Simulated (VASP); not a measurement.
# K2MgH4 (I4/mmm) in VASP: notebook

Runs on K2MgH4. Level: r2SCAN. Tasks: relaxation of the atoms.

All numbers are computed with VASP 6.6.1; they aren't measurements. Logs are shortened: lines on timing, memory, paths and dates and some standing lists are left out, and cuts for length are marked.

### 1 The cell of the first run

Symmetry: I4/mmm, No. 139, tetragonal system. The conventional cell has a = 4.037 Å, b = 4.037 Å, c = 13.624 Å, α = 90.00°, β = 90.00°, γ = 90.00°. Within 3.7 Å of K (site symmetry 4mm) lie 9 H at 2.82 to 2.86 Å and 4 Mg at 3.46 Å. Mg (site symmetry 4/mmm) has 6 H at 2.01 to 2.02 Å within 2.7 Å. Within 2.7 Å of H (site symmetry 4mm) lie 1 Mg at 2.01 Å. H (site symmetry mmm) has 2 Mg at 2.02 Å within 2.7 Å.

### 2 Relaxation of the atoms, r2SCAN

POSCAR

```
K2MgH4
1.0
   -2.0186752200      2.0186752200      6.8120894900
    2.0186752200     -2.0186752200      6.8120894900
    2.0186752200      2.0186752200     -6.8120894900
K Mg H
2 1 4
Direct
    0.3559419500      0.3559419500      0.0000000000
    0.6440580500      0.6440580500      0.0000000000
    0.0000000000      0.0000000000      0.0000000000
    0.1478741400      0.1478741400      0.0000000000
    0.8521258600      0.8521258600      0.0000000000
    0.5000000000      0.0000000000      0.5000000000
    0.0000000000      0.5000000000      0.5000000000
```

INCAR.step1

```
PREC = Accurate
ENCUT = 580
ISMEAR = -1
SIGMA = 0.02
LREAL = False
LASPH = True
NELM = 120
GGA = PE
ALGO = Normal
EDIFF = 1E-5
LWAVE = True
LCHARG = False
GGA_COMPAT = False
IBRION = 2
EDIFFG = -0.01
NELMIN = 4
NSW = 100
KPAR = 4
```

INCAR.step2

```
PREC = Accurate
ENCUT = 580
EDIFF = 1E-7
ISMEAR = -1
SIGMA = 0.02
LREAL = False
LASPH = True
NELM = 120
ALGO = Normal
ISIF = 2
LWAVE = False
LCHARG = False
METAGGA = R2SCAN
LMIXTAU = True
IBRION = 2
NSW = 50
EDIFFG = -0.01
ISTART = 1
GGA_COMPAT = False
NELMIN = 4
KPAR = 4
```

KPOINTS

```
regular mesh
0
Gamma
  8 8 8
```

Potentials or basis: VASP PAW PBE potentials, release 64 (K_sv, Mg, H).

The run is started by

```console
$ cat potpaw_PBE.64/K_sv/POTCAR potpaw_PBE.64/Mg/POTCAR potpaw_PBE.64/H/POTCAR > POTCAR
$ cp INCAR.step1 INCAR
$ mpirun -np 4 vasp_std > vasp.out
$ cp INCAR.step2 INCAR
$ mpirun -np 4 vasp_std > vasp.out
```

OUTCAR:

```text
PREC = Accurate
   ENCUT = 580
   EDIFF = 1E-7
   ISMEAR = -1
   LREAL = False
   LASPH = True
   NELM = 120
   ISIF = 2
   METAGGA = R2SCAN
   IBRION = 2
   NSW = 50
   EDIFFG = -0.01
   ISTART = 1
   NELMIN = 4

 ion  position               nearest neighbor table
   1  0.356  0.356  0.000-   3 3.46   3 3.46   3 3.46   3 3.46
   2  0.644  0.644  0.000-   3 3.46   3 3.46   3 3.46   3 3.46
   3  0.000  0.000  0.000-   4 2.01   5 2.01   6 2.02   7 2.02   7 2.02   6 2.02   2 3.46   1 3.46
                             2 3.46   1 3.46   2 3.46   1 3.46   2 3.46   1 3.46
   4  0.148  0.148  0.000-   3 2.01
   5  0.852  0.852  0.000-   3 2.01
   6  0.500  0.000  0.500-   3 2.02   3 2.02
   7  0.000  0.500  0.500-   3 2.02   3 2.02

  LATTYP: Found a body centered tetragonal cell.
 ALAT       =     4.0373504400
 C/A-ratio  =     3.3745346564

  Lattice vectors:

 A1 = (  -2.0186752200,   2.0186752200,   6.8120894900)
 A2 = (   2.0186752200,  -2.0186752200,   6.8120894900)
 A3 = (   2.0186752200,   2.0186752200,  -6.8120894900)

Analysis of symmetry for initial positions (statically):
=====================================================================
 Subroutine PRICEL returns:
 Original cell was already a primitive cell.

 Routine SETGRP: Setting up the symmetry group for a
 body centered tetragonal supercell.

 Subroutine GETGRP returns: Found 16 space group operations
 (whereof 16 operations were pure point group operations)
 out of a pool of 16 trial point group operations.

The static configuration has the point symmetry D_4h.

Analysis of symmetry for dynamics (positions and initial velocities):
=====================================================================
 Subroutine PRICEL returns:
 Original cell was already a primitive cell.

 Routine SETGRP: Setting up the symmetry group for a
 body centered tetragonal supercell.

 Subroutine GETGRP returns: Found 16 space group operations
 (whereof 16 operations were pure point group operations)
 out of a pool of 16 trial point group operations.

The dynamic configuration has the point symmetry D_4h.

 Subroutine INISYM returns: Found 16 space group operations
 (whereof 16 operations are pure point group operations),
 and found     1 'primitive' translations

----------------------------------------------------------------------------------------

                                     Primitive cell

  volume of cell :     111.0384

  direct lattice vectors                    reciprocal lattice vectors
    -2.018675220  2.018675220  6.812089490     0.000000000  0.247687194  0.073398918
     2.018675220 -2.018675220  6.812089490     0.247687194  0.000000000  0.073398918
     2.018675220  2.018675220 -6.812089490     0.247687194  0.247687194  0.000000000

  length of vectors
     7.386112814  7.386112814  7.386112814     0.258333790  0.258333790  0.350282588

  position of ions in fractional coordinates (direct lattice)
     0.355941950  0.355941950  0.000000000
     0.644058050  0.644058050  0.000000000
     0.000000000  0.000000000  0.000000000
     0.147874140  0.147874140  0.000000000
     0.852125860  0.852125860  0.000000000
     0.500000000  0.000000000  0.500000000
     0.000000000  0.500000000  0.500000000

  ion indices of the primitive-cell ions
   primitive index   ion index
                 1           1
                 2           2
                 3           3
                 4           4
                 5           5
                 6           6
                 7           7

----------------------------------------------------------------------------------------

 KPOINTS: regular mesh

Automatic generation of k-mesh.
 Grid dimensions read from file:
 generate k-points for:    8    8    8

 Generating k-lattice:

  Cartesian coordinates                     Fractional coordinates (reciprocal lattice)
     0.000000000  0.030960899  0.009174865     0.125000000  0.000000000  0.000000000
     0.030960899  0.000000000  0.009174865     0.000000000  0.125000000  0.000000000
     0.030960899  0.030960899  0.000000000     0.000000000  0.000000000  0.125000000

  Length of vectors
     0.032291724  0.032291724  0.043785324

  Shift w.r.t. Gamma in fractional coordinates (k-lattice)
     0.000000000  0.000000000  0.000000000

 Subroutine IBZKPT returns following result:
 ===========================================

 Found     59 irreducible k-points:

 Following reciprocal coordinates:
            Coordinates               Weight
  0.000000  0.000000  0.000000      1.000000
  0.125000  0.000000  0.000000      8.000000
  0.250000  0.000000  0.000000      8.000000
  0.375000  0.000000  0.000000      8.000000
  0.500000  0.000000  0.000000      4.000000
  0.125000  0.125000  0.000000      8.000000
[... 16 lines left out ...]
  0.250000  0.125000  0.125000     16.000000
  0.375000  0.125000  0.125000      8.000000
 [... further k-points ...]
   k-points           NKPTS =     59   k-points in BZ     NKDIM =     59   number of bands    NBANDS=     16
   number of dos      NEDOS =    301   number of ions     NIONS =      7
   total plane-waves  NPLWV = 216000
   dimension x,y,z NGX =    60 NGY =   60 NGZ =   60
   dimension x,y,z NGXF=   120 NGYF=  120 NGZF=  120
   ions per type =               2   1   4
   NGX,Y,Z   is equivalent  to a cutoff of  13.50, 13.50, 13.50 a.u.
   NGXF,Y,Z  is equivalent  to a cutoff of  27.01, 27.01, 27.01 a.u.
 SYSTEM =  unknown system
   PREC   = accura    normal or accurate (medium, high low for compatibility)
   ISTART =      1    job   : 0-new  1-cont  2-samecut
   ICHARG =      0    charge: 1-file 2-atom 10-const
   ISPIN  =      1    spin polarized calculation?
   LNONCOLLINEAR =      F non collinear calculations
   LSORBIT =      F    spin-orbit coupling
   LASPH  =      T    aspherical Exc in radial PAW
   ENCUT  =  580.0 eV  42.63 Ry    6.53 a.u.  14.50 14.50 14.50*2*pi/ulx,y,z
   NELM   =    120;   NELMIN=  4; NELMDL=  0     # of ELM steps
   EDIFF  = 0.1E-06   stopping-criterion for ELM
   LREAL  =      F    real-space projection
   EDIFFG = -.1E-01   stopping-criterion for IOM
   NSW    =     50    number of steps for IOM
   IBRION =      2    ionic relax: 0-MD 1-quasi-New 2-CG
   NFREE  =      1    steps in history (QN), initial steepest desc. (CG)
   ISIF   =      2    stress and relaxation
   ISYM   =      2    0-nonsym 1-usesym 2-fastsym
   POTIM  = 0.5000    time-step for ionic-motion
   TEBEG  =    0.0;   TEEND  =   0.0 temperature during run
   PSTRESS=    0.0 pullay stress
   NELECT =      24.0000    total number of electrons
   NUPDOWN=      -1.0000    fix difference up-down
   EMIN   =  10.00;   EMAX   =-10.00  energy-range for DOS
   EFERMI =   0.00;   METHOD = LEGACY
   ISMEAR =    -1;   SIGMA  =   0.02  broadening in eV -4-tet -1-fermi 0-gaus
   EFERMI_NEDOS =   21; number of points for ismear=-14 and -15
   IALGO  =     38    algorithm
   IMIX   =      4    mixing-type and parameters
     AMIX     =   0.40;   BMIX     =  1.00
     AMIX_MAG =   1.60;   BMIX_MAG =  1.00
  volume/ion in A,a.u.               =      15.86       107.05
  Fermi-wavevector in a.u.,A,eV,Ry     =   0.982473  1.856606 13.133080  0.965254
  Thomas-Fermi vector in A             =   2.113559
   LORBIT       =      0    0 simple, 1 ext, 2 COOP (PROOUT), +10 PAW based schemes
   METAGGA = R2SCAN    functional components
   LHFCALC =     F    Hartree Fock is set to
   AEXX    =    0.0000 exact exchange contribution
   IVDW    =     0    specifies the selected vdW correction
   LEPSILON=     F    determine dielectric tensor
   LRPA    =     F    only Hartree local field effects (RPA)
 conjugate gradient relaxation of ions
 non-spin polarized calculation
  energy-cutoff  :      580.00
  volume of cell :      111.04
 maximum number of plane-waves:      3541
 NGX is ok and might be reduce to    60
   NGX = 29   NGY = 29   NGZ = 29

--------------------------------------- Ionic step        1  -------------------------------------------

 number of electron      24.0000000 magnetization

 Free energy of the ion-electron system (eV)
  ---------------------------------------------------
  ext. energy  EPLUGINS =         0.00000000
  ---------------------------------------------------
  free energy    TOTEN  =       -32.45954567 eV

  energy without entropy =      -32.45954567  energy(sigma->0) =      -32.45954567

------------------------ aborting loop because EDIFF is reached ----------------------------------------

  FORCE on cell =-STRESS in cart. coord.  units (eV):
  Direction    XX          YY          ZZ          XY          YZ          ZX
  --------------------------------------------------------------------------------------
  -------------------------------------------------------------------------------------
  Total       -0.4212647     -0.4212647     -0.4376160      0.0000000     -0.0000000     -0.0000000
  in kB       -6.0784436     -6.0784436     -6.3143781      0.0000000     -0.0000000     -0.0000000
  external PRESSURE =      -6.1570884 kB  Pullay stress =       0.0000000 kB
[... 149 lines left out ...]
  energy  without entropy=      -32.4600718979  energy(sigma->0) =      -32.46007190

--------------------------------------- Ionic step        5  -------------------------------------------

 number of electron      24.0000000 magnetization

 Free energy of the ion-electron system (eV)
  ---------------------------------------------------
  ext. energy  EPLUGINS =         0.00000000
  ---------------------------------------------------
  free energy    TOTEN  =       -32.46023889 eV

  energy without entropy =      -32.46023889  energy(sigma->0) =      -32.46023889

 E-fermi :  -0.7045     XC(G=0):  -8.1712

 val. band max:       -1.1556836775   @ k =   0.0000   0.0000   0.0000
 cond. band min:       2.8607675732   @ k =  -0.2500   0.2500   0.0000
 fundamental gap:      4.0164512507
 Fermi energy:        -0.7045229754

 k-point     1 :       0.0000    0.0000    0.0000
  band No.  band energies     occupation
      1     -31.3598      2.00000
      2     -31.3342      2.00000
      3     -14.2697      2.00000
      4     -14.0333      2.00000
      5     -14.0333      2.00000
      6     -14.0031      2.00000
[... 8 lines left out ...]
     15       5.2810      0.00000
     16       5.2810      0.00000
[... 420 lines left out ...]
  band No.  band energies     occupation
      1     -31.3354      2.00000
      2     -31.3283      2.00000
      3     -14.2159      2.00000
      4     -14.2080      2.00000
      5     -14.1304      2.00000
      6     -14.0744      2.00000
[... 8 lines left out ...]
     15       4.8709      0.00000
     16       5.2072      0.00000

 [... further k-points ...]

------------------------ aborting loop because EDIFF is reached ----------------------------------------

  FORCE on cell =-STRESS in cart. coord.  units (eV):
  Direction    XX          YY          ZZ          XY          YZ          ZX
  --------------------------------------------------------------------------------------
  -------------------------------------------------------------------------------------
  Total       -0.3941867     -0.3941867     -0.3248720      0.0000000      0.0000000     -0.0000000
  in kB       -5.6877346     -5.6877346     -4.6875903      0.0000000      0.0000000     -0.0000000
  external PRESSURE =      -5.3543531 kB  Pullay stress =       0.0000000 kB
[... 22 lines left out ...]
  FREE ENERGIE OF THE ION-ELECTRON SYSTEM (eV)
  ---------------------------------------------------
  free  energy   TOTEN  =       -32.4602388904 eV

  energy  without entropy=      -32.4602388904  energy(sigma->0) =      -32.46023889

 reached required accuracy - stopping structural energy minimisation
```

It took 17 min on 4 MPI ranks of Intel Xeon Platinum 8488C (Sapphire Rapids), shared host; peak memory 0.71 GiB.

Results:

```yaml
Free_energy: -32.4602 eV
Energy_gained_by_relaxing: 0.1 meV/atom
Ionic_steps: 5
Pressure_after_relaxing: -0.5 GPa
Largest_force_after_relaxing: 0.008 eV/Å
Band_gap_on_the_k_mesh: 4.02 eV (least direct gap 4.36 eV)
```

Forces in eV/Å, atoms in the order of the input:
```
K    0.000  0.000  0.008
K    0.000  0.000 -0.008
Mg   0.000  0.000  0.000
H    0.000  0.000  0.004
H    0.000  0.000 -0.004
H    0.000  0.000  0.000
H    0.000  0.000  0.000
```

Stress tensor (GPa, compression positive):
```
-0.57  0.00  0.00
 0.00 -0.57  0.00
 0.00  0.00 -0.47
```

The path:
```csv
step,energy change (eV),largest force (eV/Å),pressure (GPa)
1,0.0000,0.0401,-0.62
2,-0.0002,0.0336,-0.60
3,-0.0006,0.0137,-0.57
4,-0.0005,0.0267,-0.49
5,-0.0007,0.0075,-0.54
```

Final structure:
```xyz
7
Lattice="-2.0187 2.0187 6.8121 2.0187 -2.0187 6.8121 2.0187 2.0187 -6.8121" Properties=species:S:1:pos:R:3 pbc="T T T"
K     0.0000    0.0000    4.8567
K     0.0000    0.0000    8.7675
Mg    0.0000    0.0000    0.0000
H     0.0000    0.0000    2.0018
H     0.0000    0.0000   11.6224
H     0.0000    2.0187    0.0000
H     2.0187    0.0000    0.0000
```

Levels at points of the mesh, in eV from the valence-band top:
| k point | band 10 | band 11 | band 12 | band 13 | band 14 | band 15 |
| --- | --- | --- | --- | --- | --- | --- |
| (0.00, 0.00, 0.00) | -1.54 | -0.61 | 0.00 | 5.71 | 6.22 | 6.44 |
| (0.50, 0.00, 0.00) | -2.08 | -1.01 | -0.07 | 4.42 | 5.11 | 6.75 |
| (0.50, 0.50, 0.00) | -1.73 | -1.69 | -1.15 | 4.83 | 5.57 | 5.60 |
| (0.50, 0.50, 0.50) | -2.16 | -0.25 | -0.01 | 5.67 | 6.45 | 6.45 |

Caveat: the PAW data sets were made with another functional, which shifts forces and pressure a little.

### 3 Relaxation of the atoms, r2SCAN

This run uses another cell than the first one, of 15.55 Å³/atom.

Changes to POSCAR since step 2:

```diff
@@ -2,5 +2,5 @@
 1.0
-   -2.0186752200      2.0186752200      6.8120894900
-    2.0186752200     -2.0186752200      6.8120894900
-    2.0186752200      2.0186752200     -6.8120894900
+   -2.0053940800      2.0053940800      6.7672718200
+    2.0053940800     -2.0053940800      6.7672718200
+    2.0053940800      2.0053940800     -6.7672718200
 K Mg H
```

INCAR.step1

```
SYSTEM = K2MgH4
  PREC = Accurate
  ENCUT = 580
  ISMEAR = -1
  SIGMA = 0.02
  LREAL = .False.
  LASPH = .True.
  NELM = 120
  GGA = PE
  ALGO = Normal
  EDIFF = 1E-5
  LWAVE = .True.
  LCHARG = .False.
  GGA_COMPAT = .False.
  IBRION = 2
  EDIFFG = -0.01
  NELMIN = 4
  NSW = 100
  KPAR = 4
```

INCAR.step2

```
SYSTEM = K2MgH4
  PREC = Accurate
  ENCUT = 580
  EDIFF = 1E-7
  ISMEAR = -1
  SIGMA = 0.02
  LREAL = .False.
  LASPH = .True.
  NELM = 120
  ALGO = Normal
  ISIF = 2
  LWAVE = .False.
  LCHARG = .False.
  METAGGA = R2SCAN
  LMIXTAU = .True.
  IBRION = 2
  NSW = 50
  EDIFFG = -0.01
  ISTART = 1
  GGA_COMPAT = .False.
  NELMIN = 4
  KPAR = 4
```

KPOINTS

```
Automatic mesh
0
Gamma
  8 8 8
  0 0 0
```

Potentials or basis: VASP PAW PBE potentials, release 64 (K_sv, Mg, H).

The run is started by

```console
$ cat potpaw_PBE.64/K_sv/POTCAR potpaw_PBE.64/Mg/POTCAR potpaw_PBE.64/H/POTCAR > POTCAR
$ cp INCAR.step1 INCAR
$ mpirun -np 4 vasp_std > vasp.out
$ cp INCAR.step2 INCAR
$ mpirun -np 4 vasp_std > vasp.out
```

It took 14 min on 4 MPI ranks of Intel Xeon Platinum 8488C (Sapphire Rapids), shared host; peak memory 0.66 GiB.

The run converged. Its results:

```yaml
Free_energy: -32.4638 eV
Energy_gained_by_relaxing: 0.0 meV/atom
Ionic_steps: 2
Pressure_after_relaxing: -0.1 GPa
Largest_force_after_relaxing: 0.009 eV/Å
Band_gap_on_the_k_mesh: 4.07 eV (least direct gap 4.39 eV)
```

Forces in eV/Å, atoms in the order of the input:
```
K    0.000  0.000  0.000
K    0.000  0.000  0.000
Mg   0.000  0.000  0.000
H    0.000  0.000 -0.009
H    0.000  0.000  0.009
H    0.000  0.000  0.000
H    0.000  0.000  0.000
```

Final structure:
```
K Mg H
1.0
    -2.00539    2.00539    6.76727
     2.00539   -2.00539    6.76727
     2.00539    2.00539   -6.76727
K Mg H
2 1 4
Direct
  0.35594 0.35594 0.00000
  0.64406 0.64406 0.00000
  0.00000 0.00000 0.00000
  0.14783 0.14783 0.00000
  0.85217 0.85217 0.00000
  0.50000 0.00000 0.50000
  0.00000 0.50000 0.50000
```

Levels at points of the mesh, in eV from the valence-band top:
| k point | band 9 | band 10 | band 11 | band 12 | band 13 | band 14 | band 15 | band 16 |
| --- | --- | --- | --- | --- | --- | --- | --- | --- |
| (0.00, 0.00, 0.00) | -4.64 | -1.55 | -0.63 | 0.00 | 5.84 | 6.23 | 6.50 | 6.50 |
| (0.50, 0.00, 0.00) | -3.06 | -2.10 | -1.00 | -0.07 | 4.45 | 5.15 | 6.81 | 7.01 |
| (0.50, 0.50, 0.00) | -1.74 | -1.74 | -1.69 | -1.16 | 4.87 | 5.63 | 5.65 | 5.73 |
| (0.50, 0.50, 0.50) | -4.42 | -2.18 | -0.27 | -0.01 | 5.79 | 6.51 | 6.51 | 7.15 |

Caveat: the PAW data sets were made with another functional, which shifts forces and pressure a little. r2SCAN opens gaps a little over a GGA but as a rule still falls short of measured ones.
